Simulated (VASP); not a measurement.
# Y6Mg5Ag6 (a cell with a defect) in VASP: notebook

Runs on Y6Mg5Ag6 (a cell with a defect). Level: PBE. Tasks: single point.

Program: VASP 6.6.1. These are calculated values, not measurements. Logs are shortened: lines on timing, memory, paths and dates and some standing lists are left out, and cuts for length are marked.

### Step 1. Starting point

The cell holds a defect, 17 atoms: a = 7.758 Å, b = 7.758 Å, c = 8.381 Å, α = 90.00°, β = 90.00°, γ = 60.00°.

### Step 2. Single point, PBE

File INCAR:

```
SYSTEM = Y6Mg5Ag6
ALGO = Fast ; EDIFF = 1E-6
ENCUT = 520 ; GGA = PE
ISIF = 2 ; ISMEAR = 1
LASPH = .TRUE. ; LCHARG = .FALSE.
LREAL = Auto ; LWAVE = .FALSE.
NBANDS = 85 ; NELM = 60
PREC = Accurate ; SIGMA = 0.15
```

File KPOINTS:

```
k-points
0
G
  2 2 2
  0 0 0
```

File POSCAR:

```
Y6Mg5Ag6
1.0
    3.8792331500      6.7190289100      0.0000000000
   -3.8792330000      6.7190288300      0.0000000000
    0.0000000000      0.0000000000      8.3812920000
Y Ag Mg
6 6 5
Direct
    0.5940105613      0.4098862999      0.2493829114
    0.4072888977      0.0036395322      0.2494794359
    0.0005931595      0.5812881062      0.2453356833
    0.5938531036      0.4100386973      0.7507398621
    0.4075732366      0.0030185375      0.7507957007
    0.0007802558      0.5816649307      0.7545835415
    0.3433248235      0.3292594274      0.0000316180
    0.6577972910      0.6720715299      0.0001814756
    0.0002770030      0.0028999442      0.2451125674
    0.3327991852      0.3370108554      0.5000792241
    0.6681876388      0.6691749732      0.5001313640
    0.0005301683      0.0024931853      0.7549158292
    0.2431082845      0.7499376079      0.0003189246
    0.7582677777     -0.0078955041     -0.0000028635
    0.2449899184      0.7547347666      0.4998740051
    0.7566019671     -0.0011310400      0.4999463090
    0.0007355829      0.2461085729      0.5001187168
```

Potentials or basis: VASP PAW PBE potentials, release 64 (Y_sv, Ag, Mg).

Run with:

```bash
$ cat potpaw_PBE.64/Y_sv/POTCAR potpaw_PBE.64/Ag/POTCAR potpaw_PBE.64/Mg/POTCAR > POTCAR
$ mpirun -np 1 vasp_std > vasp.out
```

OUTCAR:

```text
SYSTEM = Y6Mg5Ag6
   EDIFF = 1E-6
   ENCUT = 520
   GGA = PE
   ISIF = 2
   ISMEAR = 1
   LASPH = .TRUE.
   LREAL = Auto
   NELM = 60
   PREC = Accurate

 ion  position               nearest neighbor table
   1  0.594  0.410  0.249-   8 3.12   7 3.12  11 3.15   9 3.16  10 3.16  13 3.40  15 3.41  17 3.46
                            16 3.49  14 3.52   3 3.99   2 4.07   2 4.08   3 4.10   4 4.18   4 4.20
   2  0.407  0.004  0.249-   7 3.12   8 3.12  10 3.15   9 3.16  11 3.16  14 3.40  16 3.41  17 3.46
                            15 3.49  13 3.52   3 3.99   1 4.07   1 4.08   3 4.10   5 4.18   5 4.20
   3  0.001  0.581  0.245-  10 3.15  11 3.15   8 3.15   7 3.15   9 3.27  17 3.36  14 3.45  13 3.45
                            16 3.54  15 3.54   2 3.99   1 3.99   2 4.10   1 4.10   6 4.11   6 4.27
   4  0.594  0.410  0.751-   7 3.12   8 3.12  11 3.15  12 3.16  10 3.16  13 3.40  15 3.41  17 3.46
                            16 3.49  14 3.52   6 3.99   5 4.07   5 4.08   6 4.10   1 4.18   1 4.20
   5  0.408  0.003  0.751-   8 3.12   7 3.12  10 3.16  11 3.16  12 3.16  14 3.40  16 3.42  17 3.46
                            15 3.49  13 3.52   6 3.99   4 4.07   4 4.08   6 4.10   2 4.18   2 4.20
   6  0.001  0.582  0.755-  10 3.15  11 3.15   7 3.15   8 3.15  12 3.26  17 3.37  14 3.45  13 3.45
                            16 3.53  15 3.53   4 3.99   5 3.99   4 4.10   5 4.10   3 4.11   3 4.27
   7  0.343  0.329  0.000-  13 2.95  14 2.96   2 3.12   4 3.12   5 3.12   1 3.12   3 3.15   6 3.15
[... 11 lines left out ...]
  13  0.243  0.750  0.000-   9 2.81  12 2.81   7 2.95   8 2.96  14 3.26   1 3.40   4 3.40   3 3.45
                             6 3.45   5 3.52   2 3.52
  14  0.758  0.992  1.000-  12 2.81   9 2.81   8 2.95   7 2.96  13 3.26   5 3.40   2 3.40   6 3.45
                             3 3.45   1 3.52   4 3.52
  15  0.245  0.755  0.500-   9 2.87  12 2.87  10 2.96  11 3.01  16 3.28  17 3.30   1 3.41   4 3.41
                             2 3.49   5 3.49   6 3.53   3 3.54
  16  0.757  0.999  0.500-   9 2.86  12 2.86  11 2.96  10 3.01  15 3.28  17 3.30   2 3.41   5 3.42
                             1 3.49   4 3.49   6 3.53   3 3.54
  17  0.001  0.246  0.500-   9 2.85  12 2.85  10 2.99  11 2.99  16 3.30  15 3.30   3 3.36   6 3.37
                             2 3.46   1 3.46   4 3.46   5 3.46

  LATTYP: Found a hexagonal cell.
 ALAT       =     7.7584661555
 C/A-ratio  =     1.0802769300

  Lattice vectors:

 A1 = (   3.8792330000,  -6.7190288300,   0.0000000000)
 A2 = (   3.8792331500,   6.7190289100,   0.0000000000)
 A3 = (   0.0000000000,   0.0000000000,   8.3812920000)

Analysis of symmetry for initial positions (statically):
=====================================================================
 Subroutine PRICEL returns:
 Original cell was already a primitive cell.

 Routine SETGRP: Setting up the symmetry group for a
 hexagonal supercell.

 Subroutine GETGRP returns: Found  1 space group operations
 (whereof  1 operations were pure point group operations)
 out of a pool of 24 trial point group operations.

[... 143 lines left out ...]
   EFERMI_NEDOS =   21; number of points for ismear=-14 and -15
   IALGO  =     68    algorithm
   IMIX   =      4    mixing-type and parameters
     AMIX     =   0.40;   BMIX     =  1.00
     AMIX_MAG =   1.60;   BMIX_MAG =  1.00
  volume/ion in A,a.u.               =      25.70       173.44
  Fermi-wavevector in a.u.,A,eV,Ry     =   1.125572  2.127022 17.237379  1.266912
  Thomas-Fermi vector in A             =   2.262249
   LORBIT       =      0    0 simple, 1 ext, 2 COOP (PROOUT), +10 PAW based schemes
   GGA     = PE    functional components
   LHFCALC =     F    Hartree Fock is set to
   AEXX    =    0.0000 exact exchange contribution
   IVDW    =     0    specifies the selected vdW correction
   LEPSILON=     F    determine dielectric tensor
   LRPA    =     F    only Hartree local field effects (RPA)
 non-spin polarized calculation
 RMM-DIIS sequential band-by-band and
 Methfessel and Paxton  Order N= 1 SIGMA  =   0.15
  energy-cutoff  :      520.00
  volume of cell :      436.91
 maximum number of plane-waves:     11782
 NGX is ok and might be reduce to    60
   NGX = 29   NGY = 29   NGZ = 31

 number of electron     142.0000006 magnetization

 Free energy of the ion-electron system (eV)
  ---------------------------------------------------
  ext. energy  EPLUGINS =         0.00000000
  ---------------------------------------------------
  free energy    TOTEN  =       -66.26875203 eV

  energy without entropy =      -66.24625987  energy(sigma->0) =      -66.26125465

 E-fermi :   4.0154     XC(G=0):  -9.5940

 val. band max:        4.0107516446   @ k =   0.0000   0.5000   0.5000
 cond. band min:       4.0290425725   @ k =   0.0000   0.5000   0.0000
 fundamental gap:      0.0182909279
 Fermi energy:         4.0154485187

 k-point     1 :       0.0000    0.0000    0.0000
  band No.  band energies     occupation
      1     -39.3545      2.00000
      2     -39.3516      2.00000
      3     -39.3481      2.00000
      4     -39.3471      2.00000
      5     -39.3455      2.00000
      6     -39.3442      2.00000
[... 677 lines left out ...]
     82       5.3934     -0.00000
     83       5.4353     -0.00000
 [bands above 83 left out]

------------------------ aborting loop because EDIFF is reached ----------------------------------------

  FORCE on cell =-STRESS in cart. coord.  units (eV):
  Direction    XX          YY          ZZ          XY          YZ          ZX
  --------------------------------------------------------------------------------------
  -------------------------------------------------------------------------------------
  Total       -6.8135238     -7.4267899     -4.3072244      0.5261156     -0.0025541     -0.0023620
  in kB      -24.9855557    -27.2344352    -15.7948220      1.9292940     -0.0093662     -0.0086614
  external PRESSURE =     -22.6716043 kB  Pullay stress =       0.0000000 kB

 VOLUME and BASIS-vectors are now :
 -----------------------------------------------------------------------------
  energy-cutoff  :      520.00
  volume of cell :      436.91
      direct lattice vectors                 reciprocal lattice vectors
     3.879233150  6.719028910  0.000000000     0.128891455  0.074415515  0.000000000
    -3.879233000  6.719028830  0.000000000    -0.128891457  0.074415517  0.000000000
     0.000000000  0.000000000  8.381292000     0.000000000  0.000000000  0.119313347

 POSITION                                       TOTAL-FORCE (eV/Angst)
 -----------------------------------------------------------------------------------
      0.71426      6.74521      2.09015        -0.000777     -0.006904      0.000204
      1.56585      2.76104      2.09096         0.007625     -0.010853     -0.001575
     -2.25265      3.90968      2.05623        -0.006449      0.009138      0.012156
      0.71306      6.74518      6.29217         0.004306     -0.005960      0.000465
      1.56936      2.75878      6.29264        -0.002530     -0.004574     -0.002322
     -2.25339      3.91347      6.32438        -0.003385     -0.001222     -0.006329
[... 9 lines left out ...]
     -0.93981     11.79506      4.19020         0.009845     -0.007474      0.002504
     -0.95186      1.65855      4.19164        -0.004482      0.003412      0.001227
 -----------------------------------------------------------------------------------
    total drift:                               -0.003124      0.007678     -0.000156

  FREE ENERGIE OF THE ION-ELECTRON SYSTEM (eV)
  ---------------------------------------------------
  free  energy   TOTEN  =       -66.2687520349 eV

  energy  without entropy=      -66.2462598704  energy(sigma->0) =      -66.26125465
```

Run time: 13 min. Hardware: 1 thread of Intel Xeon 6975P-C (Granite Rapids), shared host; peak memory 0.66 GiB.

What came out:

* Free energy: -66.2688 eV
* Pressure: -2.3 GPa
* Largest force: 0.018 eV/Å
* Band gap on the k mesh: none (metal or under the smearing width)

Forces on the atoms (eV/Å):
```
Y   -0.001 -0.007  0.000
Y    0.008 -0.011 -0.002
Y   -0.006  0.009  0.012
Y    0.004 -0.006  0.000
Y   -0.003 -0.005 -0.002
Y   -0.003 -0.001 -0.006
Ag  -0.004  0.001 -0.001
Ag   0.004  0.005 -0.002
Ag  -0.001  0.016  0.001
Ag   0.001  0.004  0.000
Ag   0.004  0.007 -0.003
Ag  -0.004  0.017  0.001
Mg   0.008 -0.003 -0.003
Mg  -0.006 -0.008  0.002
Mg  -0.005 -0.015  0.000
Mg   0.010 -0.007  0.003
Mg  -0.004  0.003  0.001
```

Stress tensor (GPa, compression positive):
```
-2.50  0.19  0.00
 0.19 -2.72  0.00
 0.00  0.00 -1.58
```

Caveat: the k mesh is coarse (spacing up to 0.47 Å⁻¹), so the values aren't converged.

### Step 3. Single point, PBE

File INCAR:

```
ALGO = Fast
EDIFF = 1E-7
ENCUT = 520
GGA = PE
ISIF = 2
ISMEAR = 1
LASPH = True
LCHARG = False
LREAL = Auto
LWAVE = False
NBANDS = 85
NELM = 100
PREC = Accurate
SIGMA = 0.15
```

File KPOINTS:

```
k-points
0
Gamma
  2 2 2
```

File POSCAR:

```
Y6Mg5Ag6
1.0
    3.8792331500      6.7190289100      0.0000000000
   -3.8792330000      6.7190288300      0.0000000000
    0.0000000000      0.0000000000      8.3812920000
Y Ag Mg
6 6 5
Direct
    0.5559873069      0.4115348039      0.2491119508
    0.4454689860     -0.0332534658      0.2491164847
    0.0005682721      0.6247661484      0.2425473304
    0.5710993055      0.4101474075      0.7514877181
    0.4298689080     -0.0192430519      0.7514491799
    0.0006173087      0.5943207547      0.7502216842
    0.3264788133      0.3225182492      0.0031881719
    0.6746903801      0.6484112423      0.0030599101
    0.0003124538     -0.0095825435      0.2374374977
    0.3251449300      0.3265441883      0.4993104882
    0.6761205627      0.6509957768      0.4994002118
    0.0006095309      0.0138714309      0.7520801089
    0.2486038746      0.7561952044     -0.0062567919
    0.7524750206      0.0041864060     -0.0064541362
    0.2445669466      0.7617918817      0.5064024735
    0.7565376974      0.0057607045      0.5065822787
    0.0008445267      0.2756161117      0.3874654409
```

Potentials or basis: VASP PAW PBE potentials, release 64 (Y_sv, Ag, Mg).

Run with:

```bash
$ cat potpaw_PBE.64/Y_sv/POTCAR potpaw_PBE.64/Ag/POTCAR potpaw_PBE.64/Mg/POTCAR > POTCAR
$ mpirun -np 1 vasp_std > vasp.out
```

Run time: 15 min. Hardware: 1 thread of Intel Xeon 6975P-C (Granite Rapids), shared host; peak memory 0.66 GiB.

The run converged. Its results:

| Item | Value |
| --- | --- |
| Free energy | -65.2111 eV |
| Pressure | -1.3 GPa |
| Largest force | 1.387 eV/Å |
| Band gap on the k mesh | none (metal or under the smearing width) |

Forces on the atoms (eV/Å):
```
Y    0.062  0.093 -0.086
Y   -0.113 -0.007 -0.086
Y    0.116 -0.202 -0.145
Y    0.063  0.066 -0.067
Y   -0.088 -0.022 -0.067
Y    0.033 -0.057 -0.084
Ag   0.022  0.071 -0.093
Ag  -0.073  0.015 -0.092
Ag  -0.038  0.068 -0.208
Ag   0.001  0.099 -0.039
Ag  -0.085  0.050 -0.039
Ag  -0.018  0.032 -0.053
Mg   0.022 -0.026 -0.072
Mg   0.012 -0.032 -0.072
Mg  -0.026 -0.010 -0.086
Mg   0.022  0.019 -0.087
Mg   0.088 -0.156  1.376
```

Stress tensor (GPa, compression positive):
```
-1.19 -0.02 -0.13
-0.02 -1.16  0.22
-0.13  0.22 -1.47
```

Levels at points of the mesh, in eV from the Fermi level:
| k point | band 68 | band 69 | band 70 | band 71 | band 72 | band 73 | band 74 | band 75 |
| --- | --- | --- | --- | --- | --- | --- | --- | --- |
| (0.00, 0.00, 0.00) | -0.75 | -0.50 | -0.08 | 0.03 | 0.04 | 0.32 | 0.44 | 0.51 |
| (0.50, 0.00, 0.00) | -0.61 | -0.47 | -0.24 | -0.23 | -0.12 | 0.24 | 0.33 | 0.45 |
| (0.50, 0.50, 0.00) | -0.66 | -0.39 | -0.21 | -0.07 | -0.01 | 0.26 | 0.39 | 0.52 |
| (0.00, 0.50, 0.00) | -0.66 | -0.39 | -0.21 | -0.07 | -0.01 | 0.26 | 0.39 | 0.53 |
| (0.00, 0.00, 0.50) | -0.95 | -0.88 | -0.60 | 0.09 | 0.17 | 0.20 | 0.43 | 0.43 |
| (0.50, 0.00, 0.50) | -0.65 | -0.47 | -0.33 | -0.04 | 0.03 | 0.16 | 0.18 | 0.43 |
| (0.50, 0.50, 0.50) | -0.36 | -0.33 | -0.30 | -0.01 | 0.05 | 0.09 | 0.17 | 0.26 |
| (0.00, 0.50, 0.50) | -0.36 | -0.33 | -0.30 | -0.01 | 0.05 | 0.09 | 0.18 | 0.26 |

Caveat: the k mesh is coarse (spacing up to 0.47 Å⁻¹), so the values aren't converged.

[end of part 1 of 2]
